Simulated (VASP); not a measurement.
# B2W (P6/mmm) in VASP: single point with r2SCAN

Aim: the single point of B2W with r2SCAN.

All numbers are computed with VASP 6.6.1; they aren't measurements. Logs are shortened: lines on timing, memory, paths and dates and some standing lists are left out, and cuts for length are marked.

## (1) The cell of the first run

The structure is hexagonal, space group P6/mmm (No. 191). The conventional cell has a = 3.020 Å, b = 3.020 Å, c = 3.050 Å, α = 90.00°, β = 90.00°, γ = 120.00°. Within 2.4 Å of B (site symmetry -6m2) lie 3 B at 1.74 Å and 6 W at 2.32 Å. W (site symmetry 6/mmm) has 12 B at 2.32 Å and 8 W at 3.02 to 3.05 Å within 3.1 Å.

## (2) Single point, r2SCAN

File POSCAR:

```
B2W
1.0
    3.0200000000      0.0000000000      0.0000000000
   -1.5100000000      2.6153967200      0.0000000000
    0.0000000000      0.0000000000      3.0500000000
B W
2 1
Direct
    0.3333333300      0.6666666700      0.5000000000
    0.6666666700      0.3333333300      0.5000000000
    0.0000000000      0.0000000000      0.0000000000
```

File INCAR.step1:

```
SYSTEM = B2W
ALGO = Normal
EDIFF = 1E-5
ENCUT = 550
GGA = PE
GGA_COMPAT = .False.
ISMEAR = 0
LASPH = .True.
LCHARG = .False.
LREAL = .False.
LWAVE = .True.
NBANDS = 17
NELM = 120
PREC = Accurate
SIGMA = 0.1
```

File INCAR.step2:

```
SYSTEM = B2W
ALGO = Normal
EDIFF = 1E-6
ENCUT = 550
GGA_COMPAT = .False.
ISIF = 2
ISMEAR = 0
ISTART = 1
LASPH = .True.
LCHARG = .False.
LMIXTAU = .True.
LREAL = .False.
LWAVE = .False.
METAGGA = R2SCAN
NBANDS = 17
NELM = 120
PREC = Accurate
SIGMA = 0.1
```

File KPOINTS:

```
k-points
0
Gamma
  11 11 10
  0 0 0
```

Potentials or basis: VASP PAW PBE potentials, release 64 (B, W_sv).

Launch:

```console
$ cat potpaw_PBE.64/B/POTCAR potpaw_PBE.64/W_sv/POTCAR > POTCAR
$ cp INCAR.step1 INCAR
$ mpirun -np 1 vasp_std > vasp.out
$ cp INCAR.step2 INCAR
$ mpirun -np 1 vasp_std > vasp.out
```

OUTCAR:

```text
SYSTEM = B2W
   EDIFF = 1E-6
   ENCUT = 550
   ISIF = 2
   ISMEAR = 0
   ISTART = 1
   LASPH = .True.
   LREAL = .False.
   METAGGA = R2SCAN
   NELM = 120
   PREC = Accurate

 ion  position               nearest neighbor table
   1  0.333  0.667  0.500-   2 1.74   2 1.74   2 1.74   3 2.32   3 2.32   3 2.32   3 2.32   3 2.32
                             3 2.32
   2  0.667  0.333  0.500-   1 1.74   1 1.74   1 1.74   3 2.32   3 2.32   3 2.32   3 2.32   3 2.32
                             3 2.32
   3  0.000  0.000  0.000-   1 2.32   2 2.32   1 2.32   2 2.32   2 2.32   2 2.32   1 2.32   1 2.32
                             2 2.32   2 2.32   1 2.32   1 2.32

  LATTYP: Found a hexagonal cell.
 ALAT       =     3.0200000000
 C/A-ratio  =     1.0099337748

  Lattice vectors:

 A1 = (   3.0200000000,   0.0000000000,   0.0000000000)
 A2 = (  -1.5100000000,   2.6153967200,   0.0000000000)
 A3 = (   0.0000000000,   0.0000000000,   3.0500000000)

Analysis of symmetry for initial positions (statically):
=====================================================================
 Subroutine PRICEL returns:
 Original cell was already a primitive cell.

 Routine SETGRP: Setting up the symmetry group for a
 hexagonal supercell.

 Subroutine GETGRP returns: Found 24 space group operations
 (whereof 24 operations were pure point group operations)
 out of a pool of 24 trial point group operations.

The static configuration has the point symmetry D_6h.

Analysis of symmetry for dynamics (positions and initial velocities):
=====================================================================
 Subroutine PRICEL returns:
 Original cell was already a primitive cell.

 Routine SETGRP: Setting up the symmetry group for a
 hexagonal supercell.

 Subroutine GETGRP returns: Found 24 space group operations
 (whereof 24 operations were pure point group operations)
 out of a pool of 24 trial point group operations.

The dynamic configuration has the point symmetry D_6h.

 Subroutine INISYM returns: Found 24 space group operations
 (whereof 24 operations are pure point group operations),
 and found     1 'primitive' translations

----------------------------------------------------------------------------------------

                                     Primitive cell

  volume of cell :      24.0904

  direct lattice vectors                    reciprocal lattice vectors
     3.020000000  0.000000000  0.000000000     0.331125828  0.191175586  0.000000000
    -1.510000000  2.615396720  0.000000000     0.000000000  0.382351172  0.000000000
     0.000000000  0.000000000  3.050000000     0.000000000  0.000000000  0.327868852

  length of vectors
     3.020000000  3.020000000  3.050000000     0.382351172  0.382351172  0.327868852

  position of ions in fractional coordinates (direct lattice)
     0.333333330  0.666666670  0.500000000
     0.666666670  0.333333330  0.500000000
     0.000000000  0.000000000  0.000000000

  ion indices of the primitive-cell ions
   primitive index   ion index
                 1           1
                 2           2
                 3           3

----------------------------------------------------------------------------------------

 KPOINTS: k-points

Automatic generation of k-mesh.
 Grid dimensions read from file:
 generate k-points for:   11   11   10

 Generating k-lattice:

  Cartesian coordinates                     Fractional coordinates (reciprocal lattice)
     0.030102348  0.017379599  0.000000000     0.090909091  0.000000000  0.000000000
     0.000000000  0.034759197  0.000000000     0.000000000  0.090909091  0.000000000
     0.000000000  0.000000000  0.032786885     0.000000000  0.000000000  0.100000000

  Length of vectors
     0.034759197  0.034759197  0.032786885

  Shift w.r.t. Gamma in fractional coordinates (k-lattice)
     0.000000000  0.000000000  0.000000000

 Subroutine IBZKPT returns following result:
 ===========================================

 Found     96 irreducible k-points:

 Following reciprocal coordinates:
            Coordinates               Weight
  0.000000  0.000000  0.000000      1.000000
  0.090909  0.000000  0.000000      6.000000
  0.181818  0.000000  0.000000      6.000000
  0.272727  0.000000  0.000000      6.000000
  0.363636  0.000000  0.000000      6.000000
  0.454545  0.000000  0.000000      6.000000
[... 16 lines left out ...]
  0.090909  0.090909  0.100000     12.000000
  0.181818  0.090909  0.100000     24.000000
 [... further k-points ...]
   k-points           NKPTS =     96   k-points in BZ     NKDIM =     96   number of bands    NBANDS=     17
   number of dos      NEDOS =    301   number of ions     NIONS =      3
   total plane-waves  NPLWV =  13824
   dimension x,y,z NGX =    24 NGY =   24 NGZ =   24
   dimension x,y,z NGXF=    48 NGYF=   48 NGZF=   48
   ions per type =               2   1
   NGX,Y,Z   is equivalent  to a cutoff of  13.21, 13.21, 13.08 a.u.
   NGXF,Y,Z  is equivalent  to a cutoff of  26.42, 26.42, 26.16 a.u.
 SYSTEM =  B2W
   PREC   = accura    normal or accurate (medium, high low for compatibility)
   ISTART =      1    job   : 0-new  1-cont  2-samecut
   ICHARG =      0    charge: 1-file 2-atom 10-const
   ISPIN  =      1    spin polarized calculation?
   LNONCOLLINEAR =      F non collinear calculations
   LSORBIT =      F    spin-orbit coupling
   LASPH  =      T    aspherical Exc in radial PAW
   ENCUT  =  550.0 eV  40.42 Ry    6.36 a.u.   5.77  5.77  5.83*2*pi/ulx,y,z
   NELM   =    120;   NELMIN=  2; NELMDL=  0     # of ELM steps
   EDIFF  = 0.1E-05   stopping-criterion for ELM
   LREAL  =      F    real-space projection
   EDIFFG = 0.1E-04   stopping-criterion for IOM
   NSW    =      0    number of steps for IOM
   IBRION =     -1    ionic relax: 0-MD 1-quasi-New 2-CG
   NFREE  =      0    steps in history (QN), initial steepest desc. (CG)
   ISIF   =      2    stress and relaxation
   ISYM   =      2    0-nonsym 1-usesym 2-fastsym
   POTIM  = 0.5000    time-step for ionic-motion
   TEBEG  =    0.0;   TEEND  =   0.0 temperature during run
   PSTRESS=    0.0 pullay stress
   NELECT =      20.0000    total number of electrons
   NUPDOWN=      -1.0000    fix difference up-down
   EMIN   =  10.00;   EMAX   =-10.00  energy-range for DOS
   EFERMI =   0.00;   METHOD = LEGACY
   ISMEAR =     0;   SIGMA  =   0.10  broadening in eV -4-tet -1-fermi 0-gaus
   EFERMI_NEDOS =   21; number of points for ismear=-14 and -15
   IALGO  =     38    algorithm
   IMIX   =      4    mixing-type and parameters
     AMIX     =   0.40;   BMIX     =  1.00
     AMIX_MAG =   1.60;   BMIX_MAG =  1.00
  volume/ion in A,a.u.               =       8.03        54.19
  Fermi-wavevector in a.u.,A,eV,Ry     =   1.538639  2.907606 32.210564  2.367410
  Thomas-Fermi vector in A             =   2.644979
   LORBIT       =      0    0 simple, 1 ext, 2 COOP (PROOUT), +10 PAW based schemes
   METAGGA = R2SCAN    functional components
   LHFCALC =     F    Hartree Fock is set to
   AEXX    =    0.0000 exact exchange contribution
   IVDW    =     0    specifies the selected vdW correction
   LEPSILON=     F    determine dielectric tensor
   LRPA    =     F    only Hartree local field effects (RPA)
 non-spin polarized calculation
 Gauss-broadening in eV      SIGMA  =   0.10
  energy-cutoff  :      550.00
  volume of cell :       24.09
 maximum number of plane-waves:       719
 NGX is ok and might be reduce to    24
   NGX = 11   NGY = 11   NGZ = 11

 number of electron      19.9999997 magnetization

 Free energy of the ion-electron system (eV)
  ---------------------------------------------------
  ext. energy  EPLUGINS =         0.00000000
  ---------------------------------------------------
  free energy    TOTEN  =       -65.86188116 eV

  energy without entropy =      -65.85677829  energy(sigma->0) =      -65.85932972

 E-fermi :  13.6610     XC(G=0): -15.3230

 val. band max:       13.6594002345   @ k =   0.1818   0.0909   0.0000
 cond. band min:      13.6622328012   @ k =   0.2727   0.0000   0.1000
 fundamental gap:      0.0028325667
 Fermi energy:        13.6609897022

 k-point     1 :       0.0000    0.0000    0.0000
  band No.  band energies     occupation
      1     -63.5035      2.00000
      2     -27.2105      2.00000
      3     -26.9312      2.00000
      4     -26.9312      2.00000
      5      -4.1586      2.00000
      6       7.0708      2.00000
[... 9 lines left out ...]
     16      17.4497      0.00000
     17      21.9875      0.00000

 k-point     2 :       0.0909    0.0000    0.0000
  band No.  band energies     occupation
      1     -63.5001      2.00000
      2     -27.2023      2.00000
      3     -26.9852      2.00000
      4     -26.9436      2.00000
      5      -3.9519      2.00000
      6       6.6326      2.00000
[... 9 lines left out ...]
     16      19.1128      0.00000
     17      21.3568      0.00000

 k-point     3 :       0.1818    0.0000    0.0000
  band No.  band energies     occupation
      1     -63.4912      2.00000
      2     -27.1802      2.00000
      3     -27.1279      2.00000
      4     -26.9768      2.00000
      5      -3.3588      2.00000
      6       5.5876      2.00000
[... 9 lines left out ...]
     16      20.4025      0.00000
     17      21.3225      0.00000

 k-point     4 :       0.2727    0.0000    0.0000
  band No.  band energies     occupation
      1     -63.4796      2.00000
      2     -27.3102      2.00000
      3     -27.1512      2.00000
      4     -27.0199      2.00000
      5      -2.4517      2.00000
      6       4.3206      2.00000
[... 9 lines left out ...]
     16      22.4131      0.00000
     17      23.8272      0.00000
[... 343 lines left out ...]
      1     -63.4606      2.00000
      2     -27.5617      2.00000
      3     -27.1507      2.00000
      4     -27.0773      2.00000
      5      -0.0428      2.00000
      6       1.6536      2.00000
[... 9 lines left out ...]
     16      23.9187      0.00000
     17      27.3057      0.00000

 k-point    23 :       0.0909    0.0909    0.1000
  band No.  band energies     occupation
      1     -63.4922      2.00000
      2     -27.2325      2.00000
      3     -27.0752      2.00000
      4     -26.9654      2.00000
      5      -3.3477      2.00000
      6       6.0417      2.00000
[... 9 lines left out ...]
     16      19.7161      0.00000
     17      21.7979      0.00000

 k-point    24 :       0.1818    0.0909    0.1000
  band No.  band energies     occupation
      1     -63.4819      2.00000
      2     -27.2308      2.00000
      3     -27.2040      2.00000
      4     -27.0115      2.00000
      5      -2.6149      2.00000
      6       4.9305      2.00000
[... 9 lines left out ...]
     16      21.4633      0.00000
     17      23.1538      0.00000

 [... further k-points ...]

------------------------ aborting loop because EDIFF is reached ----------------------------------------

  FORCE on cell =-STRESS in cart. coord.  units (eV):
  Direction    XX          YY          ZZ          XY          YZ          ZX
  --------------------------------------------------------------------------------------
  -------------------------------------------------------------------------------------
  Total        4.3711895      4.3711895      6.6441555     -0.0000000      0.0000000      0.0000000
  in kB      290.7139393    290.7139394    441.8816949     -0.0000000      0.0000000      0.0000000
  external PRESSURE =     341.1031912 kB  Pullay stress =       0.0000000 kB

 VOLUME and BASIS-vectors are now :
 -----------------------------------------------------------------------------
  energy-cutoff  :      550.00
  volume of cell :       24.09
      direct lattice vectors                 reciprocal lattice vectors
     3.020000000  0.000000000  0.000000000     0.331125828  0.191175586  0.000000000
    -1.510000000  2.615396720  0.000000000     0.000000000  0.382351172  0.000000000
     0.000000000  0.000000000  3.050000000     0.000000000  0.000000000  0.327868852

 POSITION                                       TOTAL-FORCE (eV/Angst)
 -----------------------------------------------------------------------------------
     -0.00000      1.74360      1.52500         0.000000      0.000000     -0.000000
      1.51000      0.87180      1.52500        -0.000000      0.000000      0.000000
      0.00000      0.00000      0.00000         0.000000      0.000000     -0.000000
 -----------------------------------------------------------------------------------
    total drift:                                0.000000     -0.000000     -0.000000

  FREE ENERGIE OF THE ION-ELECTRON SYSTEM (eV)
  ---------------------------------------------------
  free  energy   TOTEN  =       -65.8618811618 eV

  energy  without entropy=      -65.8567782868  energy(sigma->0) =      -65.85932972
```

It took 1.9 min on 1 thread of Intel Xeon 8481C, shared host; peak memory 0.17 GiB.

What came out:

```
Free energy            : -65.8619 eV
Pressure               : 34.1 GPa
Band gap on the k mesh : zero (bands 10 and 11 overlap by 5.06 eV)
```

Levels at points of the mesh, in eV from the Fermi level:
| k point | band 7 | band 8 | band 9 | band 10 | band 11 | band 12 | band 13 | band 14 |
| --- | --- | --- | --- | --- | --- | --- | --- | --- |
| (0.00, 0.00, 0.00) | -6.59 | -6.45 | -4.00 | 0.38 | 0.38 | 3.59 | 3.59 | 3.63 |
| (0.00, 0.00, 0.50) | -3.92 | -3.92 | -3.09 | -3.09 | -2.81 | -2.81 | 0.90 | 3.54 |

Caveat: the stress differs along the axes, from 29 to 44 GPa; the PAW data sets were made with another functional, which shifts forces and pressure a little; spin-orbit coupling is left out, which moves the levels of the heavy elements.
